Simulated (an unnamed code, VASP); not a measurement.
# AlFe: VASP beside the unnamed code, part 2 of 2

Aim: how closely do two programs agree when they are given the same cell, functional and k mesh? The cell is taken from a series of runs on this material, whose earlier steps may have relaxed, scaled, displaced or heated it; both programs get it as it stands.

VASP 6.6.1 and the unnamed code.

So far: The structure; the unnamed code: relaxation of cell and atoms, BLYP.

## 3. VASP: relaxation of cell and atoms, BLYP

Level of this step: BLYP, spin-polarised from a ferromagnetic start; plane waves and PAW (Al, Fe) (VASP).

The same cell, functional (in two slightly different forms), mesh and smearing now go to VASP, with its own data sets.

Lines of VASP's logs that name or quote its potential files are left out.

Contents of INCAR:

```
SYSTEM = AlFe
PREC = Accurate
ENCUT = 600
EDIFF = 1E-07
NELM = 200
ISMEAR = 0
SIGMA = 0.1
LREAL = .FALSE.
ALGO = Normal
GGA = B5
ALDAX = 1
AGGAX = 1
AGGAC = 1
ALDAC = 0
NBANDS = 13
ISPIN = 2
MAGMOM = -0.02 0.67
LASPH = .TRUE.
LMAXMIX = 4
LORBIT = 11
LWAVE = .FALSE.
LCHARG = .FALSE.
ISIF = 3
IBRION = 2
NSW = 80
EDIFFG = -0.005
GGA_COMPAT = .FALSE.
NELMIN = 4
```

Contents of POSCAR:

```
AlFe
1.0
    2.9100000000      0.0000000000      0.0000000000
    0.0000000000      2.9100000000      0.0000000000
    0.0000000000      0.0000000000      2.9100000000
Al Fe
1 1
Direct
    0.0000000000      0.0000000000      0.0000000000
    0.5000000000      0.5000000000      0.5000000000
```

Contents of KPOINTS:

```
Automatic mesh
0
Gamma
12 12 12
0 0 0
```

PAW data sets: Al and Fe (PBE family, release 64).

Started as:

```bash
$ mpirun -np 1 vasp_std
```

Numbers of over 12 decimals in the logs are rounded to 6 here.

Output:

```text
[banner, memory and clock lines left out]
running    1 mpi-ranks, on    1 nodes
 distrk:  each k-point on    1 cores,    1 groups
 distr:  one band on    1 cores,    1 groups

 POSCAR found type information on POSCAR AlFe
 POSCAR found :  2 types and       2 ions
|                                                                             |
|               ----> ADVICE to this user running VASP <----                  |
|                                                                             |
|     You enforced a specific xc type in the INCAR file but a different       |
|     [... a line on the potential file left out ...]
|     I HOPE YOU KNOW WHAT YOU ARE DOING!                                     |
|                                                                             |

 LDA part: xc-table for (Slater(with rela. corr.)+VWN5), standard interpolation
 POSCAR, INCAR and KPOINTS ok, starting setup
 FFT: planning ... GRIDC
 FFT: planning ... GRID_SOFT
 FFT: planning ... GRID
 WAVECAR not read
 entering main loop
       N       E                     dE             d eps       ncg     rms          rms(c)
DAV:   1     0.368323616825E+02    0.36832E+02   -0.48160E+03  4392   0.901E+02
DAV:   2    -0.103581471716E+02   -0.47191E+02   -0.43189E+02  4533   0.167E+02
DAV:   3    -0.119906102670E+02   -0.16325E+01   -0.16001E+01  5329   0.353E+01
DAV:   4    -0.120169154705E+02   -0.26305E-01   -0.26290E-01  5035   0.389E+00
DAV:   5    -0.120178102704E+02   -0.89480E-03   -0.89477E-03  5647   0.804E-01    0.121E+01
DAV:   6    -0.137770113565E+02   -0.17592E+01   -0.43839E+01  5043   0.841E+01    0.164E+01
DAV:   7    -0.105646683930E+02    0.32123E+01   -0.26107E+01  5138   0.546E+01    0.236E+00
DAV:   8    -0.105525144917E+02    0.12154E-01   -0.13308E-01  5241   0.330E+00    0.136E+00
DAV:   9    -0.105449251390E+02    0.75894E-02   -0.52285E-02  5298   0.255E+00    0.511E-01
DAV:  10    -0.105446039042E+02    0.32123E-03   -0.10603E-03  5261   0.245E-01    0.186E-01
DAV:  11    -0.105446476238E+02   -0.43720E-04   -0.93284E-05  6101   0.931E-02    0.126E-01
DAV:  12    -0.105447290335E+02   -0.81410E-04   -0.31979E-04  5894   0.164E-01    0.398E-02
DAV:  13    -0.105447331993E+02   -0.41658E-05   -0.18994E-05  6331   0.467E-02    0.132E-02
DAV:  14    -0.105447328084E+02    0.39088E-06   -0.50543E-07  5017   0.699E-03    0.469E-03
DAV:  15    -0.105447324907E+02    0.31774E-06   -0.40867E-07  4905   0.609E-03    0.122E-03
DAV:  16    -0.105447325067E+02   -0.16001E-07   -0.30010E-08  2519   0.177E-03
   1 F= -.10544733E+02 E0= -.10539270E+02  d E =-.105447E+02  mag=     0.6367
 curvature:   0.00 expect dE= 0.000E+00 dE for cont linesearch  0.000E+00
 trial: gam= 0.00000 g(F)=  0.000E+00 g(S)=  0.381E-02 ort = 0.000E+00 (trialstep = 0.100E+01)
 search vector abs. value=  0.381E-02
 bond charge predicted
       N       E                     dE             d eps       ncg     rms          rms(c)
DAV:   1    -0.105831985341E+02   -0.38466E-01   -0.54508E-01  4773   0.113E+01    0.179E+00
DAV:   2    -0.106196439616E+02   -0.36445E-01   -0.11241E+00  5068   0.133E+01    0.229E+00
DAV:   3    -0.105458743209E+02    0.73770E-01   -0.45294E-01  5038   0.835E+00    0.234E-01
DAV:   4    -0.105452920781E+02    0.58224E-03   -0.19852E-03  4826   0.357E-01    0.116E-01
DAV:   5    -0.105452101783E+02    0.81900E-04   -0.21370E-04  6180   0.138E-01    0.299E-02
DAV:   6    -0.105452118228E+02   -0.16446E-05   -0.70135E-06  5071   0.293E-02    0.986E-03
DAV:   7    -0.105452123507E+02   -0.52785E-06   -0.23060E-06  5383   0.205E-02    0.292E-03
DAV:   8    -0.105452122044E+02    0.14631E-06   -0.18781E-07  2774   0.465E-03    0.107E-03
DAV:   9    -0.105452121769E+02    0.27431E-07   -0.19411E-08  2359   0.142E-03
   2 F= -.10545212E+02 E0= -.10539951E+02  d E =-.479670E-03  mag=     0.6202
 trial-energy change:   -0.000480  1 .order   -0.000457   -0.003810    0.002896
 step:   0.5731(harm=  0.5681)  dis= 0.00000  next Energy=   -10.545829 (dE=-0.110E-02)
 bond charge predicted
       N       E                     dE             d eps       ncg     rms          rms(c)
DAV:   1    -0.105528653175E+02   -0.76531E-02   -0.10042E-01  4743   0.487E+00    0.773E-01
DAV:   2    -0.105602838091E+02   -0.74185E-02   -0.22096E-01  5073   0.581E+00    0.100E+00
DAV:   3    -0.105459409227E+02    0.14343E-01   -0.80975E-02  5033   0.361E+00    0.919E-02
DAV:   4    -0.105458463581E+02    0.94565E-04   -0.31237E-04  4713   0.125E-01    0.546E-02
DAV:   5    -0.105458319935E+02    0.14365E-04   -0.33283E-05  6012   0.521E-02    0.927E-03
DAV:   6    -0.105458324838E+02   -0.49033E-06   -0.23248E-06  6082   0.150E-02    0.359E-03
DAV:   7    -0.105458330858E+02   -0.60194E-06   -0.23834E-07  4872   0.631E-03    0.883E-04
DAV:   8    -0.105458331479E+02   -0.62086E-07   -0.82679E-09  2354   0.950E-04
   3 F= -.10545833E+02 E0= -.10540488E+02  d E =-.110064E-02  mag=     0.6270
 curvature:  -0.28 expect dE=-0.609E-08 dE for cont linesearch -0.609E-08
 trial: gam=-0.00237 g(F)=  0.354E-66 g(S)=  0.214E-07 ort = 0.903E-05 (trialstep = 0.915E+00)
 search vector abs. value=  0.100E-09
 reached required accuracy - stopping structural energy minimisation
```

Parts of OUTCAR (step 3):

```text
ion  position               nearest neighbor table
   1  0.000  0.000  0.000-   2 2.52   2 2.52   2 2.52   2 2.52   2 2.52   2 2.52   2 2.52   2 2.52

  LATTYP: Found a simple cubic cell.
 ALAT       =     2.9100000000

 Subroutine GETGRP returns: Found 48 space group operations
 (whereof 48 operations were pure point group operations)

The static configuration has the point symmetry O_h .

 Found     84 irreducible k-points:

   k-points           NKPTS =     84   k-points in BZ     NKDIM =     84   number of bands    NBANDS=     13

   dimension x,y,z NGX =    24 NGY =   24 NGZ =   24
   dimension x,y,z NGXF=    48 NGYF=   48 NGZF=   48

   ENCUT  =  600.0 eV  44.10 Ry    6.64 a.u.   5.81  5.81  5.81*2*pi/ulx,y,z

   NELECT =      11.0000    total number of electrons

 k-points in reciprocal lattice and weights: Automatic mesh
   0.00000000  0.00000000  0.00000000       0.001
   0.08333333  0.00000000  0.00000000       0.003
   0.16666667  0.00000000  0.00000000       0.003
   0.25000000  0.00000000  0.00000000       0.003
   0.33333333  0.00000000  0.00000000       0.003
   0.41666667  0.00000000  0.00000000       0.003
   0.50000000  0.00000000  0.00000000       0.002
   0.08333333  0.08333333  0.00000000       0.007
   0.16666667  0.08333333  0.00000000       0.014
[...]
0.50000000  0.50000000  0.41666667       0.003
   0.50000000  0.50000000  0.50000000       0.001

 average (electrostatic) potential at core
       1 -71.6201       2 -40.5347

 E-fermi :   8.1983

 spin component 1
 k-point     1 :       0.0000    0.0000    0.0000
  band No.  band energies     occupation
    ...
      2       5.8905      1.00000
      3       5.8905      1.00000
      4       7.8395      1.00000
      5       7.8395      1.00000
      6       7.8395      1.00000
      7      14.4277      0.00000
      8      14.4277      0.00000
      9      14.4277      0.00000
     10      17.5853      0.00000
     11      17.5853      0.00000
    ...

 k-point     2 :       0.0833    0.0000    0.0000
  band No.  band energies     occupation
    ...
      2       5.8789      1.00000
      3       5.9267      1.00000
      4       7.7658      1.00000
      5       7.7658      1.00000
      6       7.8472      1.00000
      7      13.3974      0.00000
      8      14.6110      0.00000
      9      14.6110      0.00000
     10      17.5578      0.00000
     11      18.5090      0.00000
    ...

 k-point     3 :       0.1667    0.0000    0.0000
  band No.  band energies     occupation
    ...
      2       5.7900      1.00000
      3       6.0278      1.00000
      4       7.5766      1.00000
      5       7.5766      1.00000
      6       7.8682      1.00000
      7      11.7347      0.00000
      8      15.1311      0.00000
      9      15.1311      0.00000
     10      17.4778      0.00000
     11      19.8025      0.00000
    ...

 k-point     4 :       0.2500    0.0000    0.0000
  band No.  band energies     occupation
    ...
      2       5.4541      1.00000
      3       6.1711      1.00000
      4       7.3416      1.00000
      5       7.3416      1.00000
      6       7.8972      0.99999
      7      10.3439      0.00000
      8      15.9238      0.00000
      9      15.9238      0.00000
     10      17.3556      0.00000
     11      20.7768      0.00000
    ...

 k-point     5 :       0.3333    0.0000    0.0000
  band No.  band energies     occupation
    ...
      2       4.6806      1.00000
      3       6.3212      1.00000
      4       7.1277      1.00000
      5       7.1277      1.00000
      6       7.9264      0.99994
      7       9.5210      0.00000
      8      16.9287      0.00000
      9      16.9287      0.00000
     10      17.2163      0.00000
     11      21.6034      0.00000
    ...

 k-point     6 :       0.4167    0.0000    0.0000
  band No.  band energies     occupation
    ...
      2       3.5405      1.00000
      3       6.4359      1.00000
      4       6.9820      1.00000
      5       6.9820      1.00000
      6       7.9479      0.99980
      7       9.1985      0.00000
      8      17.1022      0.00000
      9      18.0986      0.00000
     10      18.0986      0.00000
     11      21.0268      0.00000
    ...

  Total       -0.0005441     -0.0005441     -0.0005441      0.0000000      0.0000000     -0.0000000
  in kB       -0.0357161     -0.0357161     -0.0357161      0.0000000      0.0000000     -0.0000000
  external PRESSURE =      -0.0357161 kB  Pullay stress =       0.0000000 kB

  energy-cutoff  :      600.00
  volume of cell :       24.41
      direct lattice vectors                 reciprocal lattice vectors
     2.900769483  0.000000000  0.000000000     0.344736114 -0.000000000 -0.000000000
     0.000000000  2.900769483 -0.000000000    -0.000000000  0.344736114  0.000000000
     0.000000000 -0.000000000  2.900769483    -0.000000000  0.000000000  0.344736114

 POSITION                                       TOTAL-FORCE (eV/Angst)
 -----------------------------------------------------------------------------------
      0.00000      0.00000      0.00000        -0.000000      0.000000      0.000000
      1.45038      1.45038      1.45038         0.000000     -0.000000      0.000000
 -----------------------------------------------------------------------------------
    total drift:                                0.000000     -0.000000     -0.000000

  FREE ENERGIE OF THE ION-ELECTRON SYSTEM (eV)
  ---------------------------------------------------
  free  energy   TOTEN  =       -10.5458331479 eV

  energy  without entropy=      -10.5351426172  energy(sigma->0) =      -10.54048788

 reached required accuracy - stopping structural energy minimisation

 total charge
# of ion       s       p       d       tot
------------------------------------------
    1        0.395   0.422   0.000   0.817
    2        0.423   0.473   6.523   7.419
--------------------------------------------------
tot          0.817   0.895   6.523   8.235

 magnetization (x)
# of ion       s       p       d       tot
------------------------------------------
    1       -0.007  -0.014   0.000  -0.021
    2       -0.001   0.007   0.656   0.662
--------------------------------------------------
tot         -0.008  -0.007   0.656   0.642

[... 6 further parts left out ...]
```

CONTCAR:

```
AlFe
   1.00000000000000
     2.9007694826470121    0.0000000000000000    0.0000000000000000
     0.0000000000000000    2.9007694826470121   -0.0000000000000000
     0.0000000000000000   -0.0000000000000000    2.9007694826470125
  Al              Fe
     1     1
Direct
     0.0000000000000000    0.0000000000000000    0.0000000000000000
     0.5000000000000000    0.5000000000000000    0.5000000000000000
```

The cell holds one magnetic atom, so no antiferromagnetic order fits into it.

## 4. Side by side

Known differences besides the potentials themselves: VASP starts from the moments at which the unnamed code ended; the data sets hold 19 valence electrons in the unnamed code (on its default PAW (the set named soft_2) files) and 11 in VASP; the cutoff is 420 eV in the unnamed code and 600 eV in VASP; the unnamed code makes its cores anew for this functional, VASP keeps those of its PBE data sets; VASP's log shows a relativistic correction to its local exchange, the unnamed code's none; the unnamed code adds a Pulay correction to the stress that steers its cell, VASP none; site moments are counted in spheres of each program's own size. Total energies have different zeros and are not compared.

Both answers:

```tsv
quantity	unnamed code	VASP	difference
volume (Å³)	24.36	24.41	-0.18 %
edge a after relaxation, in the typed setting (Å)	2.899	2.901	-0.06 %
total moment (μB)	0.64	0.63	+0.01
moment on Fe2 (μB)	0.67	0.66	+0.01
```

## 5. Results

| Quantity | Value |
| --- | --- |
| difference in volume (relaxation of cell and atoms, BLYP) | -0.18 % |

**Reading.** The difference in volume is -0.18 % (relaxation of cell and atoms, BLYP), within the 1.2 % picked in this series as the mark of a large difference, as far as the stopping tolerances let one tell. The data sets hold unlike numbers of valence electrons (19 in the unnamed code and 11 in VASP), so part of the differences may come from the potentials. How closely two codes agree says nothing of how well the functional describes the real material.

[Lines on the potential files, build, host, timing and source positions are cut from VASP's logs without a mark.]

[Logs are printed without paths, hosts, clocks, repeated set-up lines and the standing remarks that a program may print on its own settings, such as how far it seeks lower states.]

[Hosts, paths, dates, database ids (printed as entryN), source tags and the programs' standing remarks are cut or masked in the printed files.]

[VASP runs that did not converge can be left out without a line of their own.]
